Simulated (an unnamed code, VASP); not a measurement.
**Ti (Titanium): VASP beside the unnamed code**

Aim: how closely do two programs agree when they are given the same cell, functional and k mesh? Of the first pair: The cell is taken from a series of runs on this material, whose earlier steps may have relaxed, scaled, displaced or heated it; both programs get it as it stands.

Program: the unnamed code. Level of theory: plane waves, with VASP 6.6.1 beside it; BLYP, BLYP with D3(BJ) and LDA. Results are calculated unless marked as measured.

## (1) The structure

It takes space group Im-3m (No. 229, cubic). The conventional cell has a = 3.282 Å, b = 3.282 Å, c = 3.282 Å, α = 90.00°, β = 90.00°, γ = 90.00°. Nearest to Ti lie 8 Ti at 2.84 Å.

## (2) VASP: relaxation of cell and atoms, BLYP

The relaxed volume is the usual yardstick between codes: in a stiff, nearly cubic crystal its relative difference is about their pressure difference at one cell divided by the bulk modulus.

Lines of VASP's logs that name or quote its potential files are left out.

File INCAR:

```
SYSTEM = Ti
PREC = Accurate
ENCUT = 500
EDIFF = 1E-07
NELM = 120
ISMEAR = 0
SIGMA = 0.1
LREAL = .FALSE.
ALGO = Normal
GGA = B5
ALDAX = 1
AGGAX = 1
AGGAC = 1
ALDAC = 0
NBANDS = 12
LASPH = .TRUE.
LORBIT = 11
LWAVE = .FALSE.
LCHARG = .FALSE.
ISIF = 3
IBRION = 2
NSW = 80
EDIFFG = -0.005
GGA_COMPAT = .FALSE.
NELMIN = 4
KPAR = 2
```

File POSCAR:

```
Ti
1.0
   -1.6410000000      1.6410000000      1.6410000000
    1.6410000000     -1.6410000000      1.6410000000
    1.6410000000      1.6410000000     -1.6410000000
Ti
1
Direct
    0.0000000000      0.0000000000      0.0000000000
```

File KPOINTS:

```
Automatic mesh
0
Gamma
16 16 16
0 0 0
```

The projector-augmented-wave data sets are Ti_sv (PBE family, release 64).

Launch:

```sh
mpirun -np 2 vasp_std
```

Numbers of over 12 decimals in the logs are rounded to 6 here.

The log of the run:

```text
[banner, memory and clock lines left out]
running    2 mpi-ranks, on    1 nodes
 distrk:  each k-point on    1 cores,    2 groups
 distr:  one band on    1 cores,    1 groups

 POSCAR found type information on POSCAR Ti
 POSCAR found :  1 types and       1 ions
|                                                                             |
|               ----> ADVICE to this user running VASP <----                  |
|                                                                             |
|     You enforced a specific xc type in the INCAR file but a different       |
|     [... a line on the potential file left out ...]
|     I HOPE YOU KNOW WHAT YOU ARE DOING!                                     |
|                                                                             |

 LDA part: xc-table for (Slater(with rela. corr.)+VWN5), standard interpolation
 POSCAR, INCAR and KPOINTS ok, starting setup
 FFT: planning ... GRIDC
 FFT: planning ... GRID_SOFT
 FFT: planning ... GRID
 WAVECAR not read
 entering main loop
       N       E                     dE             d eps       ncg     rms          rms(c)
DAV:   1     0.859284107017E+02    0.85928E+02   -0.63857E+03  3480   0.117E+03
DAV:   2    -0.338578256873E+01   -0.89314E+02   -0.86950E+02  3544   0.291E+02
DAV:   3    -0.744651658627E+01   -0.40607E+01   -0.40218E+01  4852   0.635E+01
DAV:   4    -0.752258730691E+01   -0.76071E-01   -0.76005E-01  3920   0.780E+00
DAV:   5    -0.752439236240E+01   -0.18051E-02   -0.18050E-02  4168   0.105E+00    0.776E+00
DAV:   6    -0.666155218076E+01    0.86284E+00   -0.21054E+00  3744   0.203E+01    0.199E+00
DAV:   7    -0.666184575512E+01   -0.29357E-03   -0.56691E-02  3964   0.246E+00    0.118E+00
DAV:   8    -0.666935852953E+01   -0.75128E-02   -0.27307E-02  3680   0.194E+00    0.739E-02
DAV:   9    -0.666969275406E+01   -0.33422E-03   -0.13249E-03  4188   0.321E-01    0.542E-02
DAV:  10    -0.666972177398E+01   -0.29020E-04   -0.12862E-04  3732   0.104E-01    0.109E-02
DAV:  11    -0.666970423945E+01    0.17535E-04   -0.18052E-05  4252   0.609E-02    0.602E-03
DAV:  12    -0.666970432585E+01   -0.86395E-07   -0.82619E-07  3952   0.121E-02
   1 F= -.66697043E+01 E0= -.66647031E+01  d E =-.666970E+01
 curvature:   0.00 expect dE= 0.000E+00 dE for cont linesearch  0.000E+00
 trial: gam= 0.00000 g(F)=  0.267E-61 g(S)=  0.252E-03 ort = 0.000E+00 (trialstep = 0.100E+01)
 search vector abs. value=  0.252E-03
 bond charge predicted
       N       E                     dE             d eps       ncg     rms          rms(c)
DAV:   1    -0.667694529801E+01   -0.72411E-02   -0.12901E-01  4276   0.507E+00    0.734E-01
DAV:   2    -0.666965608178E+01    0.72892E-02   -0.21385E-02  4164   0.203E+00    0.153E-01
DAV:   3    -0.666949129189E+01    0.16479E-03   -0.16932E-03  4972   0.260E-01    0.455E-02
DAV:   4    -0.666962922986E+01   -0.13794E-03   -0.27709E-04  4444   0.871E-02    0.314E-02
DAV:   5    -0.666975750568E+01   -0.12828E-03   -0.24322E-04  5212   0.659E-02    0.255E-02
DAV:   6    -0.666976905403E+01   -0.11548E-04   -0.20554E-05  3580   0.438E-02    0.192E-03
DAV:   7    -0.666976939998E+01   -0.34595E-06   -0.19243E-06  4312   0.976E-03    0.102E-03
DAV:   8    -0.666976932295E+01    0.77032E-07   -0.25243E-07  3740   0.372E-03
   2 F= -.66697693E+01 E0= -.66648271E+01  d E =-.649971E-04
 trial-energy change:   -0.000065  1 .order   -0.000060   -0.000252    0.000131
 step:   0.6737(harm=  0.6578)  dis= 0.00000  next Energy=    -6.669791 (dE=-0.862E-04)
 bond charge predicted
       N       E                     dE             d eps       ncg     rms          rms(c)
DAV:   1    -0.667055427596E+01   -0.78488E-03   -0.13777E-02  4264   0.166E+00    0.240E-01
DAV:   2    -0.666977740706E+01    0.77687E-03   -0.23266E-03  4200   0.667E-01    0.491E-02
DAV:   3    -0.666976109707E+01    0.16310E-04   -0.17728E-04  4936   0.835E-02    0.147E-02
DAV:   4    -0.666977614891E+01   -0.15052E-04   -0.29552E-05  4428   0.284E-02    0.104E-02
DAV:   5    -0.666979086761E+01   -0.14719E-04   -0.25985E-05  5236   0.216E-02    0.833E-03
DAV:   6    -0.666979269164E+01   -0.18240E-05   -0.22580E-06  3604   0.144E-02    0.589E-04
DAV:   7    -0.666979278911E+01   -0.97471E-07   -0.21753E-07  4104   0.323E-03
   3 F= -.66697928E+01 E0= -.66648317E+01  d E =-.884633E-04
 curvature:  -0.33 expect dE=-0.216E-08 dE for cont linesearch -0.216E-08
 trial: gam= 0.00000 g(F)=  0.281E-62 g(S)=  0.657E-08 ort =-0.129E-05 (trialstep = 0.935E+00)
 search vector abs. value=  0.667E-08
 reached required accuracy - stopping structural energy minimisation
```

From OUTCAR (step 2):

```text
ion  position               nearest neighbor table
   1  0.000  0.000  0.000-

  LATTYP: Found a body centered cubic cell.
 ALAT       =     3.2820000000

 Subroutine GETGRP returns: Found 48 space group operations
 (whereof 48 operations were pure point group operations)

The static configuration has the point symmetry O_h .

 Found    145 irreducible k-points:

   k-points           NKPTS =    145   k-points in BZ     NKDIM =    145   number of bands    NBANDS=     12

   dimension x,y,z NGX =    24 NGY =   24 NGZ =   24
   dimension x,y,z NGXF=    48 NGYF=   48 NGZF=   48

   ENCUT  =  500.0 eV  36.75 Ry    6.06 a.u.   5.18  5.18  5.18*2*pi/ulx,y,z

   NELECT =      12.0000    total number of electrons

 k-points in reciprocal lattice and weights: Automatic mesh
   0.00000000  0.00000000  0.00000000       0.000
   0.06250000  0.00000000  0.00000000       0.003
   0.12500000  0.00000000  0.00000000       0.003
   0.18750000  0.00000000  0.00000000       0.003
   0.25000000  0.00000000  0.00000000       0.003
   0.31250000  0.00000000  0.00000000       0.003
   0.37500000  0.00000000  0.00000000       0.003
   0.43750000  0.00000000  0.00000000       0.003
   0.50000000  0.00000000  0.00000000       0.001
[...]
0.50000000  0.50000000  0.43750000       0.003
   0.50000000  0.50000000  0.50000000       0.000

 average (electrostatic) potential at core
       1 -72.0066

 E-fermi :   8.4157

 k-point     1 :       0.0000    0.0000    0.0000
  band No.  band energies     occupation
      1     -47.9151      2.00000
      2     -23.9539      2.00000
      3     -23.9539      2.00000
      4     -23.9539      2.00000
      5       2.6759      2.00000
      6       9.3171      0.00000
      7       9.3171      0.00000
      8       9.3171      0.00000
      9      11.0313      0.00000
     10      11.0313      0.00000
    ...

 k-point     2 :       0.0625    0.0000    0.0000
  band No.  band energies     occupation
      1     -47.9103      2.00000
      2     -23.9796      2.00000
      3     -23.9618      2.00000
      4     -23.9540      2.00000
      5       2.8078      2.00000
      6       9.2585      0.00000
      7       9.3022      0.00000
      8       9.4121      0.00000
      9      10.9630      0.00000
     10      11.0350      0.00000
    ...

 k-point     3 :       0.1250    0.0000    0.0000
  band No.  band energies     occupation
      1     -47.8966      2.00000
      2     -24.0522      2.00000
      3     -23.9844      2.00000
      4     -23.9544      2.00000
      5       3.1919      2.00000
      6       9.0959      0.00000
      7       9.2320      0.00000
      8       9.6901      0.00000
      9      10.8179      0.00000
     10      11.0488      0.00000
    ...

  Total        0.0002131      0.0002131      0.0002131      0.0000000      0.0000000     -0.0000000
  in kB        0.0193910      0.0193910      0.0193910      0.0000000      0.0000000     -0.0000000
  external PRESSURE =       0.0193910 kB  Pullay stress =       0.0000000 kB

  energy-cutoff  :      500.00
  volume of cell :       17.60
      direct lattice vectors                 reciprocal lattice vectors
    -1.638775691  1.638775691  1.638775691     0.000000000  0.305105819  0.305105819
     1.638775691 -1.638775691  1.638775691     0.305105819  0.000000000  0.305105819
     1.638775691  1.638775691 -1.638775691     0.305105819  0.305105819  0.000000000

 POSITION                                       TOTAL-FORCE (eV/Angst)
 -----------------------------------------------------------------------------------
      0.00000      0.00000      0.00000        -0.000000      0.000000     -0.000000
 -----------------------------------------------------------------------------------
    total drift:                                0.000000      0.000000      0.000000

  FREE ENERGIE OF THE ION-ELECTRON SYSTEM (eV)
  ---------------------------------------------------
  free  energy   TOTEN  =        -6.6697927891 eV

  energy  without entropy=       -6.6598706649  energy(sigma->0) =       -6.66483173

 reached required accuracy - stopping structural energy minimisation

 total charge
# of ion       s       p       d       tot
------------------------------------------
    1        2.243   6.099   1.969  10.310

[... 3 further parts left out ...]
```

CONTCAR:

```
Ti
   1.00000000000000
    -1.6387756911545299    1.6387756911545299    1.6387756911545299
     1.6387756911545299   -1.6387756911545299    1.6387756911545299
     1.6387756911545299    1.6387756911545299   -1.6387756911545299
  Ti
     1
Direct
     0.0000000000000000    0.0000000000000000    0.0000000000000000
```

## (3) the unnamed code: relaxation of cell and atoms, BLYP

The unnamed code runs on its default PAW (the set named soft_2) files.

The same cell, functional (in two slightly different forms), mesh and smearing now go to the unnamed code, which takes its cutoff from its data sets.

File input.yaml:

```yaml
crystal:
  lattice:
    - [-1.641, 1.641, 1.641]
    - [1.641, -1.641, 1.641]
    - [1.641, 1.641, -1.641]
  atoms:
    - { symbol: Ti, position: [0.0, 0.0, 0.0] }
kpoints:
  mp_grid: { grid: [16, 16, 16] }
hamiltonian:
  xc: blyp
scf:
  occupations: { method: gaussian, width: 0.1 }
output:
  forces: true
  stress: true
  eigenvalues: true
relax:
  adjacent_minimum: "off"
  f_tol: 0.005
  max_steps: 60
  cell: { stress_tol: 0.03 }
```

Launch:

```sh
dft run input.yaml --threads 2 --pin off --max-ram 5120MiB --backend cpu --events-out ev --progress --plain --runs-dir out
```

The log of the run:

```text
Engine: dft, x86_64-unknown-linux-gnu
Pseudopotentials: kind: paw
Pseudopotential: Ti, paw, valence charge 12, recommended cutoff 420 eV (normal), Ti.paw
Functional definition: BLYP
  parameter beta = 0.0042
  parameter a = 0.04918
  parameter b = 0.132
  parameter c = 0.2533
  parameter d = 0.349
  exchange = b88_x(beta = beta)
  correlation = lyp_c(a = a, b = b, c = c, d = d)
Crystal: 1 atoms, lattice volume = 17.676 Å³
Basis set: ecut = 420 eV, 369 PW (Γ), exchange–correlation on 40×40×40 points (8 copies of the dense FFT grid, shifted against one another)
Bands: 10, of which v1, the nominal top of the filled ones, is band 6 counted from 1 (5 counted from 0)
Symmetry: 48 space group operations
Space group: Im-3m (ITA 229), of the structure as read, at distance tolerance 2.6e-5 Å
k-points: 145 of 4096
Non-local potential: Ti, projectors of the file, l = 0: 3, l = 1: 2, l = 2: 3, l = 3: 1
PAW form: soft (Blöchl's): semilocal exchange-correlation on the pseudo side does not see the compensation charge
PAW frozen core: Ti, regenerated for the run's functional, and the local potential with it (the file was generated under x = pbe(κ = 0.804, μ = 0.219515), c = pbe(β = 0.066725))
PAW one-centre angular grid: Ti, 590 points (default); XC on 64 Gauss nodes
Initial density: superposition of atomic densities (neutral atoms: chi_scale 0, normalization atom), corrected by the library's trained network
Initial wavefunctions: pseudopotential atomic-orbital guess
Functional: x = b88, c = lyp
SCF iter   1: F=—  HF=-2505.807707 eV  |F-HF|=—  |Δ(HF+E_count)|=         —  Δρ=1.62e-2  dr2=5.40e-2  ethr=1.77e-3  ⟨swp⟩=4.7  Hψ=7844  notcnv=0
preconditioner: auto → none  [metal: Δε(μ)=0.032 eV  Ē_g=3.872 eV  σ=0.100 eV  W_gap=0.17  n_scr=0 (ndim 8)  ℏωp=17.7 eV  f_vac=0.000  D(μ)=2.07/eV (n_scr^D=18)]
SCF iter   2: F=—  HF=-2505.795003 eV  |F-HF|=—  |Δ(HF+E_count)|=   1.27e-2  Δρ=7.04e-3  dr2=5.53e-3  ethr=4.50e-4  ⟨swp⟩=3.0  Hψ=3872  notcnv=0  defer=12
SCF iter   3: F=—  HF=-2505.793043 eV  |F-HF|=—  |Δ(HF+E_count)|=   1.96e-3  Δρ=1.88e-3  dr2=3.63e-4  ethr=4.61e-5  ⟨swp⟩=2.3  Hψ=2643  notcnv=0  defer=12
SCF iter   4: F=—  HF=-2505.793156 eV  |F-HF|=—  |Δ(HF+E_count)|=   1.13e-4  Δρ=1.89e-4  dr2=4.63e-6  ethr=3.03e-6  ⟨swp⟩=2.3  Hψ=1879  notcnv=0  defer=12
SCF iter   5: F=—  HF=-2505.793158 eV  |F-HF|=—  |Δ(HF+E_count)|=   1.46e-6  Δρ=2.35e-5  dr2=7.33e-8  ethr=3.86e-8  ⟨swp⟩=2.3  Hψ=1900  notcnv=0  defer=12
SCF iter   6: F=-2505.793158 eV  HF=-2505.793158 eV  |F-HF|=6.18e-10  |Δ(HF+E_count)|=   2.96e-8  Δρ=1.92e-6  dr2=2.89e-10  ethr=6.11e-10  ⟨swp⟩=2.3  Hψ=5203  notcnv=0
SCF 1 converged in 6 iterations: F = -2505.793158 eV  dr2 = 2.89e-10
  greatest PAW one-centre occupation: 0.999 electrons in one spin orbital (limit 2), on the Ti atom at site 0 (counted from 0), in its partial waves of l = 0
relax step   1: F+E_penalty+E_count = -2505.79315768 eV  Δ(F+E_penalty+E_count) = +0.000e0 eV  max|allowed force component| = 0.000e0 eV/Å  Δτ_max = 0.0000 Å  P = -0.350 GPa  Ω = 17.676 Å³  (6 SCF iters, dr2 threshold 1.00e-7 eV, accepted)
[...]
relax step   2: F+E_penalty+E_count = -2505.79319253 eV  Δ(F+E_penalty+E_count) = -3.485e-5 eV  max|allowed force component| = 0.000e0 eV/Å  Δτ_max = 0.0000 Å  P = +0.301 GPa  Ω = 17.563 Å³  energy of the carried Pulay correction = +1.643e-5 eV  (4 SCF iters, dr2 threshold 1.00e-7 eV, accepted)
[...]
relax step   3: F+E_penalty+E_count = -2505.79323381 eV  Δ(F+E_penalty+E_count) = -4.129e-5 eV  max|allowed force component| = 0.000e0 eV/Å  Δτ_max = 0.0000 Å  P = -0.002 GPa  Ω = 17.615 Å³  energy of the carried Pulay correction = +8.842e-6 eV  (3 SCF iters, dr2 threshold 1.00e-7 eV, accepted)
[...]
relax step   4: F+E_penalty+E_count = -2505.79322570 eV  Δ(F+E_penalty+E_count) = +8.118e-6 eV  max|allowed force component| = 0.000e0 eV/Å  Δτ_max = 0.0000 Å  P = -0.002 GPa  Ω = 17.615 Å³  stress off target by 2.37e-3 GPa  SCF on the basis re-selected at this cell (its energy is not comparable with the rows above)  (5 SCF iters)
basis re-selected at this cell: Δ(F+E_penalty+E_count) = +8.118e-6 eV, ΔP = -0.000 GPa vs the last step (what re-selecting the basis moved, of the pressure what is left beyond the Pulay correction that the steps carried, after the strain that the cell walked since its last selection, with what the two solves' SCF thresholds leave and, on support functions, any second-order correction that the steps lacked; it is no measure of the basis error at this ecutwfc). This SCF's stress stands 2.37e-3 GPa from its target on what of the cell is left free (relax.cell.stress_tol is 3.00e-2 GPa) and its largest allowed force component is 0.00e0 eV/Å (relax.f_tol is 5.00e-3 eV/Å): [rest of the remark cut]
SCF converged after 5 iterations
Free energy (F): -2505.793226 eV
Harris-Foulkes:  -2505.793226 eV  (|F-HF|=1.36e-12)
Internal energy: -2505.783310 eV  (E = F + TS)
E sigma→0 (E₀):  -2505.788268 eV
Entropy (-TS):   -0.009916 eV (-9.916 meV/atom)
Fermi energy:    13.374402 eV
--- Per-component energies (eV) ---
  E_band       = -153.513239
  E_kinetic    = 272.944913
  E_local      = -824.756234  (includes V_loc(G=0)·N_el)
  E_nonlocal   = 8.864696
  E_hartree    = 339.803776
  E_xc         = -95.392896
  E_vxc        = -119.324783  (∫ρ·V_xc dr)
  E_paw        = -1056.311364  (= ΣΔE_a)
  E_vpaw       = -170.849506  (= ΣTr[D̂ρ^β])
  E_aug_tail   = 0.000114  (compensation charges beyond the density's cutoff)
  E_ewald      = -1150.953248
  E_core_change = 0.016934  (= ΣΔE_core)
  E_smearing   = -0.009916  (= −TS)
  E_closure    = 0.000000  (closes the sum)
  Σ components = -2505.793226   (vs F -2505.793226, Δ=0.00e0)
--- Forces (eV/Å), atoms counted from 1 ---
  atom   1  Ti    -0.00000000    -0.00000000    -0.00000000
  max |Σ_I F_I| component: 5.14e-32 eV/Å
--- Stress (GPa, compression-positive) ---
       -0.002374      -0.000000       0.000000
       -0.000000      -0.002374       0.000000
        0.000000       0.000000      -0.002374
  P = ⅓ Tr σ = -0.0024 GPa (-0.024 kbar)
--- Band table (eV; the first three rows and the last of 145) ---
  k-point 0: bands = ["-43.0419", "-19.0129", "-19.0129", "-19.0129", "7.6088", "14.2822", "14.2822", "14.2822", "16.0012", "16.0012"]
  k-point 1: bands = ["-43.0371", "-19.0386", "-19.0209", "-19.0131", "7.7411", "14.2235", "14.2673", "14.3774", "15.9327", "16.0049"]
  k-point 2: bands = ["-43.0235", "-19.1112", "-19.0434", "-19.0135", "8.1260", "14.0605", "14.1966", "14.6562", "15.7870", "16.0188"]
  k-point 144: bands = ["-42.8262", "-19.4594", "-19.4594", "-19.4594", "11.3139", "11.3139", "17.1417", "17.1417", "17.1417", "21.7685"]
--- Relaxed structure (3 steps of the walk, 3 accepted, 1 SCFs on fresh bases) ---
  F+E_penalty+E_count = -2505.79322570 eV   max|allowed force component| = 0.000e0 eV/Å   (the final SCF, on the basis selected at the relaxed cell)
  cell:  # Å, volume = 17.6149 Å³
    - [-1.639104, 1.639104, 1.639104]
    - [1.639104, -1.639104, 1.639104]
    - [1.639104, 1.639104, -1.639104]
  atoms:
    - { symbol: Ti, position: [0.0, 0.0, 0.0] }
```

Wall time 4 s (2 threads of Intel Xeon at 2.30GHz, shared host); peak memory 0.39 GiB.

## (4) Differences

Known differences besides the potentials themselves: the cutoff is 420 eV in the unnamed code and 500 eV in VASP; the unnamed code makes its cores anew for this functional, VASP keeps those of its PBE data sets; VASP's log shows a relativistic correction to its local exchange, the unnamed code's none; the unnamed code adds a Pulay correction to the stress that steers its cell, VASP none. Total energies have different zeros and are not compared.

Compared:

```
                                         quantity  unnamed  VASP  difference
                                      volume (Å³)   17.61  17.60     +0.06 %
edge a after relaxation, in the typed setting (Å)   2.839  2.838     +0.02 %
```

[end of part 1 of 2]

[Lines on the potential files, build, host, timing and source positions are cut from VASP's logs without a mark.]

[Logs are printed without paths, hosts, clocks, repeated set-up lines and the standing remarks that a program may print on its own settings, such as how far it seeks lower states.]

[Hosts, paths, dates, database ids (printed as entryN), source tags and the programs' standing remarks are cut or masked in the printed files.]

[VASP runs that did not converge can be left out without a line of their own.]
